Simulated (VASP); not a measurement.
# Ba4Ti4H2O13 in VASP: notebook

Runs on Ba4Ti4H2O13. Level: PBE+D3(BJ). Tasks: single point.

Everything below comes from runs of VASP 6.6.1. Logs are shortened: lines on timing, memory, paths and dates and some standing lists are left out, and cuts for length are marked.

## (1) The cell of the first run

The cell holds a slab with vacuum, 23 atoms: a = 5.657 Å, b = 8.036 Å, c = 18.242 Å, α = 90.00°, β = 90.00°, γ = 90.00°.

## (2) Single point, PBE+D3(BJ)

File INCAR:

```
SYSTEM = Ba4Ti4H2O13
ALGO = Normal
EDIFF = 1E-7
ENCUT = 520
GGA = PE
ISIF = 2
ISMEAR = -1
IVDW = 12
LASPH = .TRUE.
LCHARG = .FALSE.
LREAL = Auto
LWAVE = .FALSE.
NBANDS = 101
NELM = 60
PREC = Accurate
SIGMA = 0.05
```

File KPOINTS:

```
k-points
0
G
  2 1 1
  0 0 0
```

File POSCAR:

```
Ba4Ti4H2O13
1.0
    5.6565710000      0.0000000000      0.0000000000
    0.0000000000      8.0360000000      0.0000000000
    0.0000000000      0.0000000000     18.2424290000
Ba Ti O H
4 4 13 2
Direct
    0.0000000000      0.0000000000      0.0548172615
    0.4964314953      0.0002488800      0.2307697073
    0.0000000000      0.5000000000      0.0548172615
    0.5001439918      0.5002115480      0.2318605708
    0.5000025634      0.2589970134      0.0548172615
    1.0005178049      0.2406669985      0.2058333350
    0.5000025634      0.7589970134      0.0548172615
    1.0016315538      0.7383399701      0.2059703782
    0.5000025634      0.4919985067      0.0548172615
    0.2337104935      0.2511199602      0.1233772103
    0.7677089176      0.2506844201      0.1238924926
    1.0035054806      0.4939646590      0.2174984483
    0.7666482044      0.2837854654      0.2811358071
    0.2506465489      0.2625435540      0.2828515874
    0.5000025634      0.9919985067      0.0548172615
    0.2341701359      0.7494275759      0.1232127586
    0.7672139181      0.7499004480      0.1239911637
    1.0018436965      0.9944250871      0.2184248600
    0.7647919561      0.7319064211      0.2814098934
    0.2503460135      0.7592832255      0.2825775011
    0.7306723455      1.0046291687      0.3235150319
    0.8254824345      1.1054006969      0.3276153631
    0.8013512073      0.8840716775      0.3163230072
```

Potentials or basis: VASP PAW PBE potentials, release 64 (Ba_sv, Ti_sv, O, H).

On the command line:

```bash
$ cat potpaw_PBE.64/Ba_sv/POTCAR potpaw_PBE.64/Ti_sv/POTCAR potpaw_PBE.64/O/POTCAR potpaw_PBE.64/H/POTCAR > POTCAR
$ mpirun -np 1 vasp_std > vasp.out
```

OUTCAR:

```text
SYSTEM = Ba4Ti4H2O13
   EDIFF = 1E-7
   ENCUT = 520
   GGA = PE
   ISIF = 2
   ISMEAR = -1
   IVDW = 12
   LASPH = .TRUE.
   LREAL = Auto
   NELM = 60
   PREC = Accurate
 IVDW          = 12

 ion  position               nearest neighbor table
   1  0.000  0.000  0.055-  17 2.71  16 2.71  11 2.72  10 2.72  15 2.83  15 2.83  18 2.98   6 3.37
                             7 3.43   7 3.43   8 3.47   5 3.51   5 3.51   3 4.02   3 4.02   2 4.26
   2  0.496  0.000  0.231-  21 2.15  23 2.51  20 2.57  14 2.70  22 2.70  19 2.79  18 2.81  18 2.87
                            13 2.89  10 3.18  16 3.18  17 3.19  11 3.19  15 3.21   6 3.44   6 3.47
   3  0.000  0.500  0.055-  10 2.70  11 2.71  16 2.71  17 2.71   9 2.83   9 2.83  12 2.97   8 3.36
                             5 3.43   5 3.43   6 3.45   7 3.51   7 3.51   1 4.02   1 4.02   4 4.29
   4  0.500  0.500  0.232-  13 2.47  14 2.55  19 2.55  20 2.68  12 2.82  12 2.86  17 3.19  11 3.19
                            10 3.19  16 3.19   9 3.23   8 3.44   8 3.45   6 3.54   6 3.55   5 3.77
   5  0.500  0.259  0.055-   9 1.87  10 1.96  11 1.97  15 2.15   3 3.43   3 3.43   1 3.51   1 3.51
                             4 3.77   2 3.82
   6  0.001  0.241  0.206-  13 1.94  18 1.99  11 1.99  14 2.00  10 2.00  12 2.05   1 3.37   2 3.44
                             3 3.45   2 3.47   4 3.54   4 3.55
   7  0.500  0.759  0.055-  15 1.87  16 1.96  17 1.97   9 2.15   1 3.43   1 3.43   3 3.51   3 3.51
                             2 3.75
   8  0.002  0.738  0.206-  19 1.92  12 1.98  20 1.99  17 2.00  16 2.00  18 2.07   3 3.36   4 3.44
                             4 3.45   1 3.47   2 3.53   2 3.58
   9  0.500  0.492  0.055-   5 1.87   7 2.15   3 2.83   3 2.83   4 3.23
  10  0.234  0.251  0.123-   5 1.96   6 2.00   3 2.70   1 2.72   2 3.18   4 3.19
  11  0.768  0.251  0.124-   5 1.97   6 1.99   3 2.71   1 2.72   4 3.19   2 3.19
  12  0.004  0.494  0.217-   8 1.98   6 2.05   4 2.82   4 2.86   3 2.97
  13  0.767  0.284  0.281-   6 1.94   4 2.47   2 2.89
  14  0.251  0.263  0.283-   6 2.00   4 2.55   2 2.70
  15  0.500  0.992  0.055-   7 1.87   5 2.15   1 2.83   1 2.83   2 3.21
  16  0.234  0.749  0.123-   7 1.96   8 2.00   3 2.71   1 2.71   2 3.18   4 3.19
  17  0.767  0.750  0.124-   7 1.97   8 2.00   3 2.71   1 2.71   4 3.19   2 3.19
  18  0.002  0.994  0.218-   6 1.99   8 2.07   2 2.81   2 2.87   1 2.98
  19  0.765  0.732  0.281-  23 1.39   8 1.92   4 2.55   2 2.79
  20  0.250  0.759  0.283-   8 1.99   2 2.57   4 2.68
  21  0.731  0.005  0.324-  22 0.97  23 1.06   2 2.15
  22  0.825  0.105  0.328-  21 0.97   2 2.70
  23  0.801  0.884  0.316-  21 1.06  19 1.39   2 2.51

  LATTYP: Found a simple orthorhombic cell.
 ALAT       =     5.6565710000
 B/A-ratio  =     1.4206486580
 C/A-ratio  =     3.2249977946

  Lattice vectors:

 A1 = (   5.6565710000,   0.0000000000,   0.0000000000)
 A2 = (   0.0000000000,   8.0360000000,   0.0000000000)
 A3 = (   0.0000000000,   0.0000000000,  18.2424290000)

Analysis of symmetry for initial positions (statically):
=====================================================================
 Subroutine PRICEL returns:
 Original cell was already a primitive cell.

 Routine SETGRP: Setting up the symmetry group for a
 simple orthorhombic supercell.

 Subroutine GETGRP returns: Found  1 space group operations
 (whereof  1 operations were pure point group operations)
 out of a pool of  8 trial point group operations.

The static configuration has the point symmetry C_1 .

Analysis of symmetry for dynamics (positions and initial velocities):
=====================================================================
 Subroutine PRICEL returns:
 Original cell was already a primitive cell.

 Routine SETGRP: Setting up the symmetry group for a
 simple orthorhombic supercell.

 Subroutine GETGRP returns: Found  1 space group operations
 (whereof  1 operations were pure point group operations)
 out of a pool of  8 trial point group operations.

The dynamic configuration has the point symmetry C_1 .

 Subroutine INISYM returns: Found  1 space group operations
 (whereof  1 operations are pure point group operations),
 and found     1 'primitive' translations

----------------------------------------------------------------------------------------

                                     Primitive cell

  volume of cell :     829.2316

  direct lattice vectors                    reciprocal lattice vectors
     5.656571000  0.000000000  0.000000000     0.176785547  0.000000000  0.000000000
     0.000000000  8.036000000  0.000000000     0.000000000  0.124440020  0.000000000
     0.000000000  0.000000000 18.242429000     0.000000000  0.000000000  0.054817261

  length of vectors
     5.656571000  8.036000000 18.242429000     0.176785547  0.124440020  0.054817261

  position of ions in fractional coordinates (direct lattice)
     0.000000000  0.000000000  0.054817261
     0.496431495  0.000248880  0.230769707
     0.000000000  0.500000000  0.054817261
     0.500143992  0.500211548  0.231860571
     0.500002563  0.258997013  0.054817261
     0.000517805  0.240666998  0.205833335
[... 15 lines left out ...]
     0.825482435  0.105400697  0.327615363
     0.801351207  0.884071678  0.316323007

  ion indices of the primitive-cell ions
   primitive index   ion index
                 1           1
                 2           2
                 3           3
                 4           4
                 5           5
                 6           6
[... 15 lines left out ...]
                22          22
                23          23

----------------------------------------------------------------------------------------

 KPOINTS: k-points

Automatic generation of k-mesh.
 Grid dimensions read from file:
 generate k-points for:    2    1    1

 Generating k-lattice:

  Cartesian coordinates                     Fractional coordinates (reciprocal lattice)
     0.088392774  0.000000000  0.000000000     0.500000000  0.000000000  0.000000000
     0.000000000  0.124440020  0.000000000     0.000000000  1.000000000  0.000000000
     0.000000000  0.000000000  0.054817261     0.000000000  0.000000000  1.000000000

  Length of vectors
     0.088392774  0.124440020  0.054817261

  Shift w.r.t. Gamma in fractional coordinates (k-lattice)
     0.000000000  0.000000000  0.000000000

 Subroutine IBZKPT returns following result:
 ===========================================

 Found      2 irreducible k-points:

 Following reciprocal coordinates:
            Coordinates               Weight
  0.000000  0.000000  0.000000      1.000000
  0.500000  0.000000  0.000000      1.000000
   k-points           NKPTS =      2   k-points in BZ     NKDIM =      2   number of bands    NBANDS=    101
   number of dos      NEDOS =    301   number of ions     NIONS =     23
   total plane-waves  NPLWV = 352800
   dimension x,y,z NGX =    42 NGY =   60 NGZ =  140
   dimension x,y,z NGXF=    84 NGYF=  120 NGZF=  280
   ions per type =               4   4  13   2
   NGX,Y,Z   is equivalent  to a cutoff of  12.34, 12.41, 12.76 a.u.
   NGXF,Y,Z  is equivalent  to a cutoff of  24.69, 24.83, 25.52 a.u.
 SYSTEM =  Ba4Ti4H2O13
   PREC   = accura    normal or accurate (medium, high low for compatibility)
   ISTART =      0    job   : 0-new  1-cont  2-samecut
   ICHARG =      2    charge: 1-file 2-atom 10-const
   ISPIN  =      1    spin polarized calculation?
   LNONCOLLINEAR =      F non collinear calculations
   LSORBIT =      F    spin-orbit coupling
   LASPH  =      T    aspherical Exc in radial PAW
   ENCUT  =  520.0 eV  38.22 Ry    6.18 a.u.  10.52 14.94 33.92*2*pi/ulx,y,z
   NELM   =     60;   NELMIN=  2; NELMDL= -5     # of ELM steps
   EDIFF  = 0.1E-06   stopping-criterion for ELM
   LREAL  =      T    real-space projection
   EDIFFG = 0.1E-05   stopping-criterion for IOM
   NSW    =      0    number of steps for IOM
   IBRION =     -1    ionic relax: 0-MD 1-quasi-New 2-CG
   NFREE  =      0    steps in history (QN), initial steepest desc. (CG)
   ISIF   =      2    stress and relaxation
   ISYM   =      2    0-nonsym 1-usesym 2-fastsym
   POTIM  = 0.5000    time-step for ionic-motion
   TEBEG  =    0.0;   TEEND  =   0.0 temperature during run
   PSTRESS=    0.0 pullay stress
   NELECT =     168.0000    total number of electrons
   NUPDOWN=      -1.0000    fix difference up-down
   EMIN   =  10.00;   EMAX   =-10.00  energy-range for DOS
   EFERMI =   0.00;   METHOD = LEGACY
   ISMEAR =    -1;   SIGMA  =   0.05  broadening in eV -4-tet -1-fermi 0-gaus
   EFERMI_NEDOS =   21; number of points for ismear=-14 and -15
   IALGO  =     38    algorithm
   IMIX   =      4    mixing-type and parameters
     AMIX     =   0.40;   BMIX     =  1.00
     AMIX_MAG =   1.60;   BMIX_MAG =  1.00
  volume/ion in A,a.u.               =      36.05       243.30
  Fermi-wavevector in a.u.,A,eV,Ry     =   0.961507  1.816986 12.578539  0.924497
  Thomas-Fermi vector in A             =   2.090885
   LORBIT       =      0    0 simple, 1 ext, 2 COOP (PROOUT), +10 PAW based schemes
   GGA     = PE    functional components
   LHFCALC =     F    Hartree Fock is set to
   AEXX    =    0.0000 exact exchange contribution
   IVDW    =    12    specifies the selected vdW correction
   LEPSILON=     F    determine dielectric tensor
   LRPA    =     F    only Hartree local field effects (RPA)
 non-spin polarized calculation
  energy-cutoff  :      520.00
  volume of cell :      829.23
 maximum number of plane-waves:     22359
   NGX = 21   NGY = 29   NGZ = 67

 number of electron     167.9999976 magnetization

 Free energy of the ion-electron system (eV)
  ---------------------------------------------------
  ext. energy  EPLUGINS =         0.00000000
  ---------------------------------------------------
  free energy    TOTEN  =      -156.73930769 eV

  energy without entropy =     -156.57925008  energy(sigma->0) =     -156.65927888

 E-fermi :  -1.5221     XC(G=0):  -4.6850

 val. band max:       -1.5676426644   @ k =   0.5000   0.0000   0.0000
 cond. band min:      -1.4498102792   @ k =   0.5000   0.0000   0.0000
 fundamental gap:      0.1178323853
 Fermi energy:        -1.5220568275

 k-point     1 :       0.0000    0.0000    0.0000
  band No.  band energies     occupation
      1     -60.0742      2.00000
      2     -60.0512      2.00000
      3     -58.2449      2.00000
      4     -58.1544      2.00000
      5     -36.4094      2.00000
      6     -36.3838      2.00000
[... 88 lines left out ...]
     95       0.5086      0.00000
     96       0.8914      0.00000

 k-point     2 :       0.5000    0.0000    0.0000
  band No.  band energies     occupation
      1     -60.0742      2.00000
      2     -60.0512      2.00000
      3     -58.2449      2.00000
      4     -58.1544      2.00000
      5     -36.4101      2.00000
      6     -36.3839      2.00000
[... 88 lines left out ...]
     95       0.3851      0.00000
     96       0.8397      0.00000
 [bands above 96 left out]

------------------------ aborting loop because EDIFF is reached ----------------------------------------

 Edisp (eV)   -3.33711

 E8    (eV) :    -1.5324

  FORCE on cell =-STRESS in cart. coord.  units (eV):
  Direction    XX          YY          ZZ          XY          YZ          ZX
  --------------------------------------------------------------------------------------
  -------------------------------------------------------------------------------------
  Total       9.23613     4.47240    -6.12533    -0.18083    -2.08959     2.36209
  in kB      17.84535     8.64122   -11.83490    -0.34939    -4.03734     4.56384
  external pressure =        4.88 kB  Pullay stress =        0.00 kB

 VOLUME and BASIS-vectors are now :
 -----------------------------------------------------------------------------
  energy-cutoff  :      520.00
  volume of cell :      829.23
      direct lattice vectors                 reciprocal lattice vectors
     5.656571000  0.000000000  0.000000000     0.176785547  0.000000000  0.000000000
     0.000000000  8.036000000  0.000000000     0.000000000  0.124440020  0.000000000
     0.000000000  0.000000000 18.242429000     0.000000000  0.000000000  0.054817261

 POSITION                                       TOTAL-FORCE (eV/Angst)
 -----------------------------------------------------------------------------------
      0.00000      0.00000      1.00000         0.030628     -0.063979      1.027366
      2.80810      0.00200      4.20980        -2.710265      0.124781     -2.670923
      0.00000      4.01800      1.00000         0.030708     -0.049929      0.910998
      2.82910      4.01970      4.22970        -0.299334      0.319336      0.768256
      2.82830      2.08130      1.00000        -0.108402      0.090881      5.162806
      0.00293      1.93400      3.75490         0.427063      0.266225      6.070142
[... 15 lines left out ...]
      4.66940      0.84700      5.97650         0.476172      0.234877      0.223197
      4.53290      7.10440      5.77050        -0.028035      0.285439      0.236310
 -----------------------------------------------------------------------------------
    total drift:                                0.006592     -0.006032     -0.007709

  FREE ENERGIE OF THE ION-ELECTRON SYSTEM (eV)
  ---------------------------------------------------
  free  energy   TOTEN  =      -160.0764194194 eV

  energy  without entropy=     -159.9163618056  energy(sigma->0) =     -159.99639061
```

Wall time 28 min (1 thread of AMD EPYC 7R43 (Zen 3), shared host); peak memory 0.71 GiB.

Results:

```
Free energy                : -160.0764 eV
Largest force              : 6.294 eV/Å
Band gap on the k mesh     : 0.12 eV
Dispersion energy per atom : -0.145 eV
```

Forces on the atoms (eV/Å):
```
Ba   0.031 -0.064  1.027
Ba  -2.710  0.125 -2.671
Ba   0.031 -0.050  0.911
Ba  -0.299  0.319  0.768
Ti  -0.108  0.091  5.163
Ti   0.427  0.266  6.070
Ti  -0.085  0.081  5.196
Ti   0.319  0.038  6.286
O    0.071  0.053 -1.833
O    1.944 -0.116 -3.012
O   -1.926 -0.155 -3.001
O    0.342  0.852 -2.712
O    1.225 -0.877 -1.517
O   -1.204 -0.621 -1.842
O    0.064  0.119 -1.893
O    2.040 -0.211 -3.131
O   -1.928 -0.127 -3.028
O    0.010  0.889 -2.754
O    1.076 -0.108 -1.509
O   -1.248 -0.549 -1.885
O    1.482 -0.475  4.907
H    0.476  0.235  0.223
H   -0.028  0.285  0.236
```

Levels at points of the mesh, in eV from the valence-band top:
| k point | band 81 | band 82 | band 83 | band 84 | band 85 | band 86 | band 87 | band 88 |
| --- | --- | --- | --- | --- | --- | --- | --- | --- |
| (0.00, 0.00, 0.00) | -0.35 | -0.30 | -0.14 | -0.04 | 0.14 | 0.20 | 0.35 | 0.41 |
| (0.50, 0.00, 0.00) | -0.38 | -0.21 | -0.07 | 0.00 | 0.12 | 0.15 | 0.17 | 0.39 |

Caveat: the k points lie up to 0.78 Å⁻¹ apart; there is no dipole correction, which matters where the two faces differ; spin-orbit coupling is left out, which moves the levels of the heavy elements.

[end of part 1 of 3]

The gap in the log of VASP goes by the Fermi energy; the results here count the filled bands.